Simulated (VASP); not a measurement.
# Sr3GeO (Pnma) in VASP: single point with r2SCAN

Aim: the single point of Sr3GeO with r2SCAN.

Everything below comes from runs of VASP 6.6.1. Logs are shortened: lines on timing, memory, paths and dates and some standing lists are left out, and cuts for length are marked.

**1. The cell of the first run**

It takes space group Pnma (No. 62, orthorhombic). The conventional cell has a = 7.148 Å, b = 10.107 Å, c = 7.137 Å, α = 90.00°, β = 90.00°, γ = 90.00°. Within 3.7 Å of Sr (site symmetry 1) lie 2 O at 2.56 Å and 3 Ge at 3.22 to 3.56 Å and 8 Sr at 3.60 to 3.64 Å. Within 3.4 Å of Sr (site symmetry m) lie 2 O at 2.56 Å and 2 Ge at 3.19 to 3.39 Å. Within 4.6 Å of Ge (site symmetry m) lie 12 Sr at 3.19 to 4.09 Å and 8 O at 4.25 to 4.50 Å. O (site symmetry -1) has 6 Sr at 2.56 Å within 3.4 Å.

**2. Single point, r2SCAN**

File POSCAR:

```
Sr3GeO
1.0
    7.1482644412      0.0000000000      0.0000000000
    0.0000000000     10.1066082702      0.0000000000
    0.0000000000      0.0000000000      7.1374850003
Sr Ge O
12 4 4
Direct
    0.7782739880      0.9696080491      0.2214097813
    0.2782739880      0.5303919509      0.2785902187
    0.7217260120      0.0303919509      0.7214097813
    0.2217260120      0.4696080491      0.7785902187
    0.7782739880      0.5303919509      0.2214097813
    0.2782739880      0.9696080491      0.2785902187
    0.7217260120      0.4696080491      0.7214097813
    0.2217260120      0.0303919509      0.7785902187
    0.4916624785      0.7500000000      0.9414312308
    0.9916624785      0.7500000000      0.5585687692
    0.0083375215      0.2500000000      0.4414312308
    0.5083375215      0.2500000000      0.0585687692
    0.0214519661      0.7500000000      0.0048384450
    0.5214519661      0.7500000000      0.4951615550
    0.4785480339      0.2500000000      0.5048384450
    0.9785480339      0.2500000000      0.9951615550
    0.0000000000      0.5000000000      0.5000000000
    0.5000000000      0.0000000000      0.0000000000
    0.5000000000      0.5000000000      0.0000000000
    0.0000000000      0.0000000000      0.5000000000
```

File INCAR.step1:

```
SYSTEM = Sr3GeO
PREC = Accurate
ENCUT = 520
ISMEAR = -1
SIGMA = 0.01
LREAL = Auto
LASPH = .True.
NELM = 80
NBANDS = 116
GGA = PE
ALGO = Normal
EDIFF = 1E-4
LWAVE = .True.
LCHARG = .False.
KPAR = 4
```

File INCAR.step2:

```
SYSTEM = Sr3GeO
PREC = Accurate
ENCUT = 520
EDIFF = 1E-6
ISMEAR = -1
SIGMA = 0.01
LREAL = Auto
LASPH = .True.
NELM = 80
ALGO = Normal
ISIF = 2
LWAVE = .False.
LCHARG = .False.
METAGGA = R2SCAN
LMIXTAU = .True.
NBANDS = 116
ISTART = 1
KPAR = 4
```

File KPOINTS:

```
Automatic mesh
0
Gamma
  4 3 4
  0 0 0
```

Potentials or basis: VASP PAW PBE potentials, release 64 (Sr_sv, Ge_d, O).

Command:

```bash
cat potpaw_PBE.64/Sr_sv/POTCAR potpaw_PBE.64/Ge_d/POTCAR potpaw_PBE.64/O/POTCAR > POTCAR
cp INCAR.step1 INCAR
mpirun -np 4 vasp_std > vasp.out
cp INCAR.step2 INCAR
mpirun -np 4 vasp_std > vasp.out
```

OUTCAR:

```text
SYSTEM = Sr3GeO
   PREC = Accurate
   ENCUT = 520
   EDIFF = 1E-6
   ISMEAR = -1
   LREAL = Auto
   LASPH = .True.
   NELM = 80
   ISIF = 2
   METAGGA = R2SCAN
   ISTART = 1

 ion  position               nearest neighbor table
   1  0.778  0.970  0.221-  18 2.56  20 2.56  13 3.22  14 3.48  16 3.56   6 3.60   6 3.60  10 3.61
                            12 3.62   9 3.62  11 3.63   3 3.64   3 3.64   5 4.44   8 4.52   8 5.12
   2  0.278  0.530  0.279-  17 2.56  19 2.56  14 3.22  13 3.48  15 3.56   5 3.60   5 3.60   9 3.61
                            11 3.62  10 3.62  12 3.63   4 3.64   4 3.64   6 4.44   7 4.52   7 5.12
   3  0.722  0.030  0.721-  20 2.56  18 2.56  15 3.22  16 3.48  14 3.56   8 3.60   8 3.60  12 3.61
                            10 3.62  11 3.62   9 3.63   1 3.64   1 3.64   7 4.44   6 4.52   6 5.12
   4  0.222  0.470  0.779-  19 2.56  17 2.56  16 3.22  15 3.48  13 3.56   7 3.60   7 3.60  11 3.61
                             9 3.62  12 3.62  10 3.63   2 3.64   2 3.64   8 4.44   5 4.52   5 5.12
   5  0.778  0.530  0.221-  19 2.56  17 2.56  13 3.22  14 3.48  16 3.56   2 3.60   2 3.60  10 3.61
                            12 3.62   9 3.62  11 3.63   7 3.64   7 3.64   1 4.44   4 4.52   4 5.12
   6  0.278  0.970  0.279-  20 2.56  18 2.56  14 3.22  13 3.48  15 3.56   1 3.60   1 3.60   9 3.61
                            11 3.62  10 3.62  12 3.63   8 3.64   8 3.64   2 4.44   3 4.52   3 5.12
   7  0.722  0.470  0.721-  17 2.56  19 2.56  15 3.22  16 3.48  14 3.56   4 3.60   4 3.60  12 3.61
                            10 3.62  11 3.62   9 3.63   5 3.64   5 3.64   3 4.44   2 4.52   2 5.12
   8  0.222  0.030  0.779-  18 2.56  20 2.56  16 3.22  15 3.48  13 3.56   3 3.60   3 3.60  11 3.61
                             9 3.62  12 3.62  10 3.63   6 3.64   6 3.64   4 4.44   1 4.52   1 5.12
   9  0.492  0.750  0.941-  18 2.56  19 2.56  14 3.19  13 3.39   2 3.61   6 3.61   4 3.62   8 3.62
[... 5 lines left out ...]
  12  0.508  0.250  0.059-  18 2.56  19 2.56  15 3.19  16 3.39   3 3.61   7 3.61   5 3.62   1 3.62
                             4 3.62   8 3.62   2 3.63   6 3.63  16 3.81  15 3.96  11 4.50  11 4.50
  13  0.021  0.750  0.005-  10 3.19   5 3.22   1 3.22   9 3.39   2 3.48   6 3.48   4 3.56   8 3.56
                             9 3.81  10 3.96
  14  0.521  0.750  0.495-   9 3.19   6 3.22   2 3.22  10 3.39   5 3.48   1 3.48   3 3.56   7 3.56
                            10 3.81   9 3.96
  15  0.479  0.250  0.505-  12 3.19   7 3.22   3 3.22  11 3.39   4 3.48   8 3.48   2 3.56   6 3.56
                            11 3.81  12 3.96
  16  0.979  0.250  0.995-  11 3.19   8 3.22   4 3.22  12 3.39   7 3.48   3 3.48   1 3.56   5 3.56
                            12 3.81  11 3.96
  17  0.000  0.500  0.500-   2 2.56   7 2.56   5 2.56   4 2.56  10 2.56  11 2.56
  18  0.500  0.000  0.000-   1 2.56   8 2.56   6 2.56   3 2.56   9 2.56  12 2.56
  19  0.500  0.500  0.000-   4 2.56   5 2.56   2 2.56   7 2.56   9 2.56  12 2.56
  20  0.000  0.000  0.500-   3 2.56   6 2.56   1 2.56   8 2.56  10 2.56  11 2.56

  LATTYP: Found a simple orthorhombic cell.
 ALAT       =     7.1374850003
 B/A-ratio  =     1.0015102576
 C/A-ratio  =     1.4159901239

  Lattice vectors:

 A1 = (   0.0000000000,   0.0000000000,   7.1374850003)
[... 177 lines left out ...]
   IALGO  =     38    algorithm
   IMIX   =      4    mixing-type and parameters
     AMIX     =   0.40;   BMIX     =  1.00
     AMIX_MAG =   1.60;   BMIX_MAG =  1.00
  volume/ion in A,a.u.               =      25.78       173.99
  Fermi-wavevector in a.u.,A,eV,Ry     =   1.193899  2.256143 19.393688  1.425396
  Thomas-Fermi vector in A             =   2.329903
   LORBIT       =      0    0 simple, 1 ext, 2 COOP (PROOUT), +10 PAW based schemes
   METAGGA = R2SCAN    functional components
   LHFCALC =     F    Hartree Fock is set to
   AEXX    =    0.0000 exact exchange contribution
   IVDW    =     0    specifies the selected vdW correction
   LEPSILON=     F    determine dielectric tensor
   LRPA    =     F    only Hartree local field effects (RPA)
 non-spin polarized calculation
  energy-cutoff  :      520.00
  volume of cell :      515.65
 maximum number of plane-waves:     13924
 NGX is ok and might be reduce to    54
   NGX = 27   NGY = 37   NGZ = 27

 number of electron     199.9999989 magnetization

 Free energy of the ion-electron system (eV)
  ---------------------------------------------------
  ext. energy  EPLUGINS =         0.00000000
  ---------------------------------------------------
  free energy    TOTEN  =      -292.64907178 eV

  energy without entropy =     -292.64907178  energy(sigma->0) =     -292.64907178

 E-fermi :   3.6742     XC(G=0):  -9.8402

 val. band max:        3.4645804849   @ k =   0.0000   0.0000   0.0000
 cond. band min:       4.0570483848   @ k =   0.0000   0.0000   0.0000
 fundamental gap:      0.5924678999
 Fermi energy:         3.6741772379

 k-point     1 :       0.0000    0.0000    0.0000
  band No.  band energies     occupation
      1     -33.5244      2.00000
      2     -33.4807      2.00000
      3     -33.4402      2.00000
      4     -33.4380      2.00000
      5     -33.4378      2.00000
      6     -33.4378      2.00000
[... 2059 lines left out ...]
    111       6.1867      0.00000
    112       6.1867      0.00000
 [bands above 112 left out]

------------------------ aborting loop because EDIFF is reached ----------------------------------------

  FORCE on cell =-STRESS in cart. coord.  units (eV):
  Direction    XX          YY          ZZ          XY          YZ          ZX
  --------------------------------------------------------------------------------------
  -------------------------------------------------------------------------------------
  Total        0.6229997      0.6510051      0.6212792      0.0000000      0.0000000     -0.0000000
  in kB        1.9357406      2.0227571      1.9303949      0.0000000      0.0000000     -0.0000000
  external PRESSURE =       1.9629642 kB  Pullay stress =       0.0000000 kB

 VOLUME and BASIS-vectors are now :
 -----------------------------------------------------------------------------
  energy-cutoff  :      520.00
  volume of cell :      515.65
      direct lattice vectors                 reciprocal lattice vectors
     7.148264441  0.000000000  0.000000000     0.139894097  0.000000000  0.000000000
     0.000000000 10.106608270  0.000000000     0.000000000  0.098945163  0.000000000
     0.000000000  0.000000000  7.137485000     0.000000000  0.000000000  0.140105373

 POSITION                                       TOTAL-FORCE (eV/Angst)
 -----------------------------------------------------------------------------------
      5.56331      9.79945      1.58031         0.003456     -0.003706     -0.003614
      1.98918      5.36046      1.98843         0.003456      0.003706      0.003614
      5.15909      0.30716      5.14905        -0.003456      0.003706     -0.003614
      1.58496      4.74614      5.55718        -0.003456     -0.003706      0.003614
      5.56331      5.36046      1.58031         0.003456      0.003706     -0.003614
      1.98918      9.79945      1.98843         0.003456     -0.003706      0.003614
[... 12 lines left out ...]
      3.57413      5.05330      0.00000         0.000000      0.000000      0.000000
      0.00000      0.00000      3.56874         0.000000      0.000000      0.000000
 -----------------------------------------------------------------------------------
    total drift:                                0.000000     -0.000000      0.000000

  FREE ENERGIE OF THE ION-ELECTRON SYSTEM (eV)
  ---------------------------------------------------
  free  energy   TOTEN  =      -292.6490717793 eV

  energy  without entropy=     -292.6490717793  energy(sigma->0) =     -292.64907178
```

OUTCAR.step1:

```text
SYSTEM = Sr3GeO
   PREC = Accurate
   ENCUT = 520
   ISMEAR = -1
   LREAL = Auto
   LASPH = .True.
[... 2362 lines left out ...]
      1.98918      9.79945      1.98843         0.011760     -0.014334      0.014541
[... 12 lines left out ...]
      3.57413      5.05330      0.00000         0.000000     -0.000000      0.000000
      0.00000      0.00000      3.56874         0.000000     -0.000000      0.000000
 -----------------------------------------------------------------------------------
    total drift:                                0.000000     -0.000000      0.000000

  FREE ENERGIE OF THE ION-ELECTRON SYSTEM (eV)
  ---------------------------------------------------
  free  energy   TOTEN  =       -85.9234727298 eV

  energy  without entropy=      -85.9234727261  energy(sigma->0) =      -85.92347273
```

OSZICAR.step1:

```text
N       E                     dE             d eps       ncg     rms          rms(c)
DAV:   1     0.301430591292E+04    0.30143E+04   -0.85475E+04  5660   0.257E+03
DAV:   2     0.563286219906E+03   -0.24510E+04   -0.23433E+04  4632   0.881E+02
DAV:   3    -0.252791094746E+02   -0.58857E+03   -0.57118E+03  5124   0.255E+02
DAV:   4    -0.924471239912E+02   -0.67168E+02   -0.66385E+02  5440   0.914E+01
DAV:   5    -0.976203384540E+02   -0.51732E+01   -0.51503E+01  7104   0.208E+01    0.538E+01
DAV:   6    -0.859840070780E+02    0.11636E+02   -0.81920E+01  5952   0.178E+01    0.509E+01
DAV:   7    -0.860665772050E+02   -0.82570E-01   -0.84604E+00  5208   0.669E+00    0.290E+01
DAV:   8    -0.859715176515E+02    0.95060E-01   -0.24864E+00  5656   0.413E+00    0.422E+00
DAV:   9    -0.859101116388E+02    0.61406E-01   -0.57760E-01  5384   0.175E+00    0.116E+00
DAV:  10    -0.859213109284E+02   -0.11199E-01   -0.93053E-02  5552   0.696E-01    0.387E-01
DAV:  11    -0.859232505725E+02   -0.19396E-02   -0.84379E-03  5784   0.210E-01    0.125E-01
DAV:  12    -0.859234453645E+02   -0.19479E-03   -0.65641E-04  3688   0.724E-02    0.675E-02
DAV:  13    -0.859234727298E+02   -0.27365E-04   -0.79306E-05  2896   0.381E-02
   1 F= -.85923473E+02 E0= -.85923473E+02  d E =-.373959E-08
```

Wall time 30 min (4 MPI ranks of AMD EPYC 7R43 (Zen 3), shared host); peak memory 0.99 GiB.

Results:

| Property | Result |
| --- | --- |
| Free energy | -292.6491 eV |
| Pressure | 0.2 GPa |
| Largest force | 0.008 eV/Å |
| Band gap on the k mesh | 0.59 eV |

Forces in eV/Å, atoms in the order of the input:
```
Sr   0.003 -0.004 -0.004
Sr   0.003  0.004  0.004
Sr  -0.003  0.004 -0.004
Sr  -0.003 -0.004  0.004
Sr   0.003  0.004 -0.004
Sr   0.003 -0.004  0.004
Sr  -0.003 -0.004 -0.004
Sr  -0.003  0.004  0.004
Sr   0.000  0.000 -0.008
Sr   0.000  0.000  0.008
Sr   0.000  0.000 -0.008
Sr   0.000  0.000  0.008
Ge   0.007  0.000 -0.002
Ge   0.007  0.000  0.002
Ge  -0.007  0.000 -0.002
Ge  -0.007  0.000  0.002
O    0.000  0.000  0.000
O    0.000  0.000  0.000
O    0.000  0.000  0.000
O    0.000  0.000  0.000
```

Caveat: the PAW data sets were made with another functional, which shifts forces and pressure a little; an odd mesh through Γ misses points on the zone boundary, where band edges can lie.
